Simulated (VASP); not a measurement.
# MgAu (Pm-3m) in VASP: notebook

MgAu is run at these levels: PBEsol; tasks: single point.

Program: VASP 6.6.1. These are calculated values, not measurements. Logs are shortened: lines on timing, memory, paths and dates and some standing lists are left out, and cuts for length are marked.

### 1 The cell of the first run

It takes space group Pm-3m (No. 221, cubic). Conventional cell: a = 3.257 Å, b = 3.257 Å, c = 3.257 Å, α = 90.00°, β = 90.00°, γ = 90.00°. Within 3.7 Å of Mg (site symmetry m-3m) lie 8 Au at 2.82 Å and 6 Mg at 3.26 Å. Within 3.7 Å of Au (site symmetry m-3m) lie 8 Mg at 2.82 Å and 6 Au at 3.26 Å.

### 2 Single point, PBEsol (17.28 Å³/atom)

INCAR reads:

```
SYSTEM = MgAu
  PREC = Accurate
  ENCUT = 520
  EDIFF = 1E-6
  ISMEAR = 0
  SIGMA = 0.05
  LREAL = .FALSE.
  LASPH = .TRUE.
  NELM = 80
  ALGO = Fast
  ISIF = 2
  LWAVE = .FALSE.
  LCHARG = .TRUE.
  GGA = PS
  LELF = .TRUE.
  LVHAR = .TRUE.
  NBANDS = 14
```

KPOINTS reads:

```
Automatic mesh
0
G
  10 10 10
  0 0 0
```

POSCAR reads:

```
MgAu
1.0
    3.2574063837      0.0000000000      0.0000000000
    0.0000000000      3.2574063837      0.0000000000
    0.0000000000      0.0000000000      3.2574063837
Mg Au
1 1
Direct
    0.5000000000      0.5000000000      0.5000000000
    0.0000000000      0.0000000000      0.0000000000
```

Potentials or basis: VASP PAW PBE potentials, release 64 (Mg, Au).

On the command line:

```
$ cat potpaw_PBE.64/Mg/POTCAR potpaw_PBE.64/Au/POTCAR > POTCAR
$ mpirun -np 1 vasp_std > vasp.out
```

OUTCAR:

```text
SYSTEM = MgAu
   PREC = Accurate
   ENCUT = 520
   EDIFF = 1E-6
   ISMEAR = 0
   LREAL = .FALSE.
   LASPH = .TRUE.
   NELM = 80
   ISIF = 2
   GGA = PS

 ion  position               nearest neighbor table
   1  0.500  0.500  0.500-   2 2.82   2 2.82   2 2.82   2 2.82   2 2.82   2 2.82   2 2.82   2 2.82

   2  0.000  0.000  0.000-   1 2.82   1 2.82   1 2.82   1 2.82   1 2.82   1 2.82   1 2.82   1 2.82

  LATTYP: Found a simple cubic cell.
 ALAT       =     3.2574063837

  Lattice vectors:

 A1 = (   3.2574063837,   0.0000000000,   0.0000000000)
 A2 = (   0.0000000000,   3.2574063837,   0.0000000000)
 A3 = (   0.0000000000,   0.0000000000,   3.2574063837)

Analysis of symmetry for initial positions (statically):
=====================================================================
 Subroutine PRICEL returns:
 Original cell was already a primitive cell.

 Routine SETGRP: Setting up the symmetry group for a
 simple cubic supercell.

 Subroutine GETGRP returns: Found 48 space group operations
 (whereof 48 operations were pure point group operations)
 out of a pool of 48 trial point group operations.

The static configuration has the point symmetry O_h .

Analysis of symmetry for dynamics (positions and initial velocities):
=====================================================================
 Subroutine PRICEL returns:
 Original cell was already a primitive cell.

 Routine SETGRP: Setting up the symmetry group for a
 simple cubic supercell.

 Subroutine GETGRP returns: Found 48 space group operations
 (whereof 48 operations were pure point group operations)
 out of a pool of 48 trial point group operations.

The dynamic configuration has the point symmetry O_h .

 Subroutine INISYM returns: Found 48 space group operations
 (whereof 48 operations are pure point group operations),
 and found     1 'primitive' translations

----------------------------------------------------------------------------------------

                                     Primitive cell

  volume of cell :      34.5634

  direct lattice vectors                    reciprocal lattice vectors
     3.257406384  0.000000000  0.000000000     0.306992706  0.000000000  0.000000000
     0.000000000  3.257406384  0.000000000     0.000000000  0.306992706  0.000000000
     0.000000000  0.000000000  3.257406384     0.000000000  0.000000000  0.306992706

  length of vectors
     3.257406384  3.257406384  3.257406384     0.306992706  0.306992706  0.306992706

  position of ions in fractional coordinates (direct lattice)
     0.500000000  0.500000000  0.500000000
     0.000000000  0.000000000  0.000000000

  ion indices of the primitive-cell ions
   primitive index   ion index
                 1           1
                 2           2

----------------------------------------------------------------------------------------

 KPOINTS: Automatic mesh

Automatic generation of k-mesh.
 Grid dimensions read from file:
 generate k-points for:   10   10   10

 Generating k-lattice:

  Cartesian coordinates                     Fractional coordinates (reciprocal lattice)
     0.030699271  0.000000000  0.000000000     0.100000000  0.000000000  0.000000000
     0.000000000  0.030699271  0.000000000     0.000000000  0.100000000  0.000000000
     0.000000000  0.000000000  0.030699271     0.000000000  0.000000000  0.100000000

  Length of vectors
     0.030699271  0.030699271  0.030699271

  Shift w.r.t. Gamma in fractional coordinates (k-lattice)
     0.000000000  0.000000000  0.000000000

 Subroutine IBZKPT returns following result:
 ===========================================

 Found     56 irreducible k-points:

 Following reciprocal coordinates:
            Coordinates               Weight
  0.000000  0.000000  0.000000      1.000000
  0.100000  0.000000  0.000000      6.000000
  0.200000  0.000000  0.000000      6.000000
  0.300000  0.000000  0.000000      6.000000
  0.400000  0.000000  0.000000      6.000000
  0.500000  0.000000  0.000000      3.000000
[... 16 lines left out ...]
  0.200000  0.100000  0.100000     24.000000
  0.300000  0.100000  0.100000     24.000000
 [... further k-points ...]
   k-points           NKPTS =     56   k-points in BZ     NKDIM =     56   number of bands    NBANDS=     14
   number of dos      NEDOS =    301   number of ions     NIONS =      2
   total plane-waves  NPLWV =  13824
   dimension x,y,z NGX =    24 NGY =   24 NGZ =   24
   dimension x,y,z NGXF=    48 NGYF=   48 NGZF=   48
   ions per type =               1   1
   NGX,Y,Z   is equivalent  to a cutoff of  12.25, 12.25, 12.25 a.u.
   NGXF,Y,Z  is equivalent  to a cutoff of  24.50, 24.50, 24.50 a.u.
 SYSTEM =  MgAu
   PREC   = accura    normal or accurate (medium, high low for compatibility)
   ISTART =      0    job   : 0-new  1-cont  2-samecut
   ICHARG =      2    charge: 1-file 2-atom 10-const
   ISPIN  =      1    spin polarized calculation?
   LNONCOLLINEAR =      F non collinear calculations
   LSORBIT =      F    spin-orbit coupling
   LASPH  =      T    aspherical Exc in radial PAW
   ENCUT  =  520.0 eV  38.22 Ry    6.18 a.u.   6.06  6.06  6.06*2*pi/ulx,y,z
   NELM   =     80;   NELMIN=  2; NELMDL= -5     # of ELM steps
   EDIFF  = 0.1E-05   stopping-criterion for ELM
   LREAL  =      F    real-space projection
   EDIFFG = 0.1E-04   stopping-criterion for IOM
   NSW    =      0    number of steps for IOM
   IBRION =     -1    ionic relax: 0-MD 1-quasi-New 2-CG
   NFREE  =      0    steps in history (QN), initial steepest desc. (CG)
   ISIF   =      2    stress and relaxation
   ISYM   =      2    0-nonsym 1-usesym 2-fastsym
   POTIM  = 0.5000    time-step for ionic-motion
   TEBEG  =    0.0;   TEEND  =   0.0 temperature during run
   PSTRESS=    0.0 pullay stress
   NELECT =      13.0000    total number of electrons
   NUPDOWN=      -1.0000    fix difference up-down
   EMIN   =  10.00;   EMAX   =-10.00  energy-range for DOS
   EFERMI =   0.00;   METHOD = LEGACY
   ISMEAR =     0;   SIGMA  =   0.05  broadening in eV -4-tet -1-fermi 0-gaus
   EFERMI_NEDOS =   21; number of points for ismear=-14 and -15
   IALGO  =     68    algorithm
   IMIX   =      4    mixing-type and parameters
     AMIX     =   0.40;   BMIX     =  1.00
     AMIX_MAG =   1.60;   BMIX_MAG =  1.00
  volume/ion in A,a.u.               =      17.28       116.62
  Fermi-wavevector in a.u.,A,eV,Ry     =   1.181727  2.233141 19.000262  1.396480
  Thomas-Fermi vector in A             =   2.317995
   LORBIT       =      0    0 simple, 1 ext, 2 COOP (PROOUT), +10 PAW based schemes
   GGA     = PS    functional components
   LHFCALC =     F    Hartree Fock is set to
   AEXX    =    0.0000 exact exchange contribution
   IVDW    =     0    specifies the selected vdW correction
   LEPSILON=     F    determine dielectric tensor
   LRPA    =     F    only Hartree local field effects (RPA)
 non-spin polarized calculation
 RMM-DIIS sequential band-by-band and
 Gauss-broadening in eV      SIGMA  =   0.05
  energy-cutoff  :      520.00
  volume of cell :       34.56
 maximum number of plane-waves:       952
   NGX = 13   NGY = 13   NGZ = 13

 number of electron      12.9999996 magnetization

 Free energy of the ion-electron system (eV)
  ---------------------------------------------------
  ext. energy  EPLUGINS =         0.00000000
  ---------------------------------------------------
  free energy    TOTEN  =        -6.86778042 eV

  energy without entropy =       -6.86657627  energy(sigma->0) =       -6.86717835

 E-fermi :   6.8082     XC(G=0): -11.1289

 val. band max:        6.8035531813   @ k =   0.3000   0.0000   0.0000
 cond. band min:       6.8381892670   @ k =   0.4000   0.3000   0.2000
 fundamental gap:      0.0346360857
 Fermi energy:         6.8081665128

 k-point     1 :       0.0000    0.0000    0.0000
  band No.  band energies     occupation
      1      -2.4103      2.00000
      2       0.9425      2.00000
      3       0.9425      2.00000
      4       2.7221      2.00000
      5       2.7221      2.00000
      6       2.7221      2.00000
      7      12.1726      0.00000
      8      12.1726      0.00000
      9      12.1726      0.00000
     10      15.6854      0.00000
     11      15.6854      0.00000
     12      16.9974      0.00000
     13      24.2311      0.00000
     14      24.2311      0.00000

 k-point     2 :       0.1000    0.0000    0.0000
  band No.  band energies     occupation
      1      -2.2500      2.00000
      2       0.9688      2.00000
      3       1.0187      2.00000
      4       2.6468      2.00000
      5       2.6468      2.00000
      6       2.7305      2.00000
      7      10.9051      0.00000
      8      12.3912      0.00000
      9      12.3912      0.00000
     10      15.5414      0.00000
     11      16.2474      0.00000
     12      17.9840      0.00000
     13      23.5898      0.00000
     14      23.6099      0.00000

 k-point     3 :       0.2000    0.0000    0.0000
  band No.  band energies     occupation
      1      -1.7915      2.00000
      2       1.0386      2.00000
      3       1.2373      2.00000
      4       2.4590      2.00000
      5       2.4590      2.00000
      6       2.7529      2.00000
      7       8.8187      0.00000
      8      12.9985      0.00000
      9      12.9985      0.00000
     10      15.1700      0.00000
     11      16.6472      0.00000
     12      20.4877      0.00000
     13      22.1117      0.00000
     14      22.1117      0.00000
[... 324 lines left out ...]
 k-point    23 :       0.2000    0.1000    0.1000
  band No.  band energies     occupation
      1      -1.4750      2.00000
      2       1.1648      2.00000
      3       1.3155      2.00000
      4       2.3797      2.00000
      5       2.3806      2.00000
      6       2.6008      2.00000
      7       9.1857      0.00000
      8      11.8072      0.00000
      9      11.8205      0.00000
     10      16.4251      0.00000
     11      18.0031      0.00000
     12      20.5844      0.00000
     13      20.9312      0.00000
     14      21.1986      0.00000

 k-point    24 :       0.3000    0.1000    0.1000
  band No.  band energies     occupation
      1      -0.8095      2.00000
      2       1.2542      2.00000
      3       1.5717      2.00000
      4       2.1463      2.00000
      5       2.2712      2.00000
      6       2.6305      2.00000
      7       7.1521      0.00000
      8      12.5660      0.00000
      9      12.5676      0.00000
     10      15.7977      0.00000
     11      18.6558      0.00000
     12      19.0516      0.00000
     13      20.3121      0.00000
     14      22.3598      0.00000

 [... further k-points ...]

------------------------ aborting loop because EDIFF is reached ----------------------------------------

  FORCE on cell =-STRESS in cart. coord.  units (eV):
  Direction    XX          YY          ZZ          XY          YZ          ZX
  --------------------------------------------------------------------------------------
  -------------------------------------------------------------------------------------
  Total       -0.0526557     -0.0526557     -0.0526557     -0.0000000      0.0000000     -0.0000000
  in kB       -2.4408466     -2.4408466     -2.4408466     -0.0000000      0.0000000     -0.0000000
  external PRESSURE =      -2.4408466 kB  Pullay stress =       0.0000000 kB

 VOLUME and BASIS-vectors are now :
 -----------------------------------------------------------------------------
  energy-cutoff  :      520.00
  volume of cell :       34.56
      direct lattice vectors                 reciprocal lattice vectors
     3.257406384  0.000000000  0.000000000     0.306992706  0.000000000  0.000000000
     0.000000000  3.257406384  0.000000000     0.000000000  0.306992706  0.000000000
     0.000000000  0.000000000  3.257406384     0.000000000  0.000000000  0.306992706

 POSITION                                       TOTAL-FORCE (eV/Angst)
 -----------------------------------------------------------------------------------
      1.62870      1.62870      1.62870         0.000000      0.000000      0.000000
      0.00000      0.00000      0.00000         0.000000      0.000000      0.000000
 -----------------------------------------------------------------------------------
    total drift:                                0.000000      0.000000      0.000000

  FREE ENERGIE OF THE ION-ELECTRON SYSTEM (eV)
  ---------------------------------------------------
  free  energy   TOTEN  =        -6.8677804208 eV

  energy  without entropy=       -6.8665762723  energy(sigma->0) =       -6.86717835
```

It used 17 s of CPU time on 1 thread of Intel(R) Xeon(R) Processor (Emerald Rapids), with other jobs on the host.

What came out:

```yaml
Free_energy: -6.8678 eV
Pressure: -0.2 GPa
Band_gap_on_the_k_mesh: zero (an odd number of electrons rules out a gap without spin polarisation)
```

Caveat: the PAW data sets were made with another functional, which shifts forces and pressure a little; spin-orbit coupling is left out, which moves the levels of the heavy elements.

(Continued in part 2 of 2.)

The gap in the log of VASP goes by the Fermi energy; the results here count the filled bands.